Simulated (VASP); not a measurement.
# BiF3: NMR shieldings

Aim: NMR shielding tensors and field gradients of BiF3. The cell has space group Fm-3m. The start is a cell from a database of measured crystal structures.

Main program and level: VASP 6.6.1; LDA; plane waves and PAW (Bi_d, F), in the first sound run; inputs show where later runs differ.

This is a report of a sequence of runs, with most program output left out.

### 1. Starting point

It takes space group Fm-3m (No. 225, cubic). Conventional cell: a = 5.783 Å, b = 5.783 Å, c = 5.783 Å, α = 90.00°, β = 90.00°, γ = 90.00°. Bi has 8 F at 2.50 Å nearest. Nearest to F lie 4 F at 2.50 Å and 4 Bi at 2.50 Å. Nearest to F lie 8 F at 2.50 Å. Farther neighbours and most contacts between anions are not listed.

Structure file:

```xyz
4
Lattice="0.0000 2.8916 2.8916 2.8916 0.0000 2.8916 2.8916 2.8916 0.0000" Properties=species:S:1:pos:R:3 pbc="T T T"
Bi    0.0000    0.0000    0.0000
F     4.3374    4.3374    4.3374
F     1.4458    1.4458    1.4458
F     2.8916    2.8916    2.8916
```

### 2. Ground state

A ground-state run shows first whether the cell has a gap, which the next steps need; its size sets how fine their mesh has to be.

Input file INCAR:

```
SYSTEM = BiF3
PREC = Accurate
ENCUT = 520
EDIFF = 1E-07
NELM = 100
ISMEAR = 0
SIGMA = 0.01
LREAL = .FALSE.
ALGO = Normal
GGA = CA
NBANDS = 24
LORBIT = 11
LWAVE = .FALSE.
LCHARG = .FALSE.
KPAR = 2
```

Input file POSCAR:

```
BiF3
1.0
    0.0000000000      2.8916000000      2.8916000000
    2.8916000000      0.0000000000      2.8916000000
    2.8916000000      2.8916000000      0.0000000000
Bi F
1 3
Direct
    0.0000000000      0.0000000000      0.0000000000
    0.7500000000      0.7500000000      0.7500000000
    0.2500000000      0.2500000000      0.2500000000
    0.5000000000      0.5000000000      0.5000000000
```

Input file KPOINTS:

```
Automatic mesh
0
Gamma
6 6 6
0 0 0
```

Potentials, in the order of the species: Bi_d and F (PBE family, release 64).

Command:

```
> mpirun -np 2 vasp_std
```

The job ended after 5 s (2 MPI ranks of Intel Xeon 6975P-C (Granite Rapids), shared host; peak memory 0.28 GiB).

The gap is read on the k-mesh alone, so it is an upper bound where the band edges lie off the mesh. The PAW data sets were made with PBE, though LDA sets exist; this is a small mismatch.

This step gave:

```yaml
free_energy_toten: -20.72 eV
fermi_energy: 3.955 eV
pressure: -11.13 GPa
gap_on_the_k_mesh: 3.938 eV
least_direct_gap_on_the_k_mesh: 4.151 eV
```

The cell has a gap of 3.94 eV on this mesh and a pressure of -11.1 GPa, which holds the misfit of the given cell and coordinates with this functional, and any error of cutoff, mesh and data sets. Spin-orbit coupling is left out, which can shift or reorder these edges.

### 3. Shielding tensors

This step: chemical shifts by linear response (GIPAW), LDA; plane waves and PAW (Bi_d, F) (VASP 6.6.1).

LCHIMAG computes the induced currents by linear response. It needs tightly converged orbitals and a cutoff well above the default; LEFG adds the field gradients at no cost.

Input file INCAR:

```
SYSTEM = BiF3
PREC = Accurate
ENCUT = 560
EDIFF = 1E-09
NELM = 100
ISMEAR = 0
SIGMA = 0.01
LREAL = .FALSE.
ALGO = Normal
GGA = CA
NBANDS = 24
LWAVE = .FALSE.
LCHARG = .FALSE.
KPAR = 2
LCHIMAG = .TRUE.
LEFG = .TRUE.
DQ = 0.001
ICHIBARE = 1
LNMR_SYM_RED = .TRUE.
```

POSCAR is that of step 2.

KPOINTS is that of step 2.

Potentials, in the order of the species: Bi_d and F (LDA family, release 64).

Command:

```
> mpirun -np 2 vasp_std
```

Run time: 1.7 min. Hardware: 2 MPI ranks; peak memory 0.45 GiB; 3.1 min of CPU time.

Spin-orbit coupling is left out, which changes shieldings on and beside heavy atoms by much.

This step gave:

```
free energy (TOTEN)            : -20.58 eV
Fermi energy                   : 3.959 eV
pressure                       : -11.06 GPa
gap on the k-mesh              : 3.931 eV
least direct gap on the k-mesh : 4.145 eV
```

Valence and core; the G = 0 term is that of a spherical sample. NMR shielding, by row:

| atom | isotropic shielding (ppm) | span (ppm) | skew | isotropic shielding without the G = 0 term (ppm) |
| --- | --- | --- | --- | --- |
| Bi1 | 7329 | 0 | - | 7317 |
| F2 | 52.78 | 0 | - | 40.76 |
| F3 | 52.78 | 0 | - | 40.76 |
| F4 | 39.29 | 0 | - | 27.27 |

Ordered as |Vzz| ≥ |Vxx| ≥ |Vyy|, the program's way. Electric field gradients, by row:

| atom | Vxx (V/Å²) | Vyy (V/Å²) | Vzz (V/Å²) | asymmetry |
| --- | --- | --- | --- | --- |
| Bi1 | -0.001 | -0.001 | 0.001 | - |
| F2 | 0.003 | 0.003 | -0.006 | - |
| F3 | 0.003 | 0.003 | -0.006 | - |
| F4 | 0.003 | 0.003 | -0.006 | - |

### 4. Summary of results

| Item | Value |
| --- | --- |
| Bi, isotropic shielding | 7329.3 ppm |
| F, isotropic shielding | 39.3, 52.8 ppm |

What this shows: At LDA the isotropic shieldings are Bi 7329.3 ppm; F 39.3, 52.8 ppm. In the first shielding run all tensors are isotropic to 0.5 ppm, as the cubic site symmetry asks. In the undistorted cell the field gradients vanish by symmetry; what its table shows is numerical noise. Shifts were not obtained, since a shift is the shielding of a reference compound, computed alike, less these values; differences between sites of one element need no reference, and the more shielded site has the lower shift. The G = 0 term is the part set by the sample's shape, taken here for a sphere. Spin-orbit effects on the shifts of and near heavy atoms are left out. No finer mesh was run, so convergence in it isn't shown. VASP's guide advises NLSPLINE for shieldings, which this input doesn't set; the effect wasn't tested. The cell has space group Fm-3m. The given cell is kept, although it stands at -11.1 GPa at LDA and ENCUT = 560 eV, which holds the mismatch of the given cell with this functional, any error of the entry itself and any basis-set error.

[Lines on the potential files, build, host, timing and source positions are cut from VASP's logs without a mark.]

[Logs are printed without paths, hosts, clocks, repeated set-up lines and the standing remarks that a program may print on its own settings, such as how far it seeks lower states.]

[Hosts, paths, dates, database ids (printed as entryN), source tags and the programs' standing remarks are cut or masked in the printed files.]
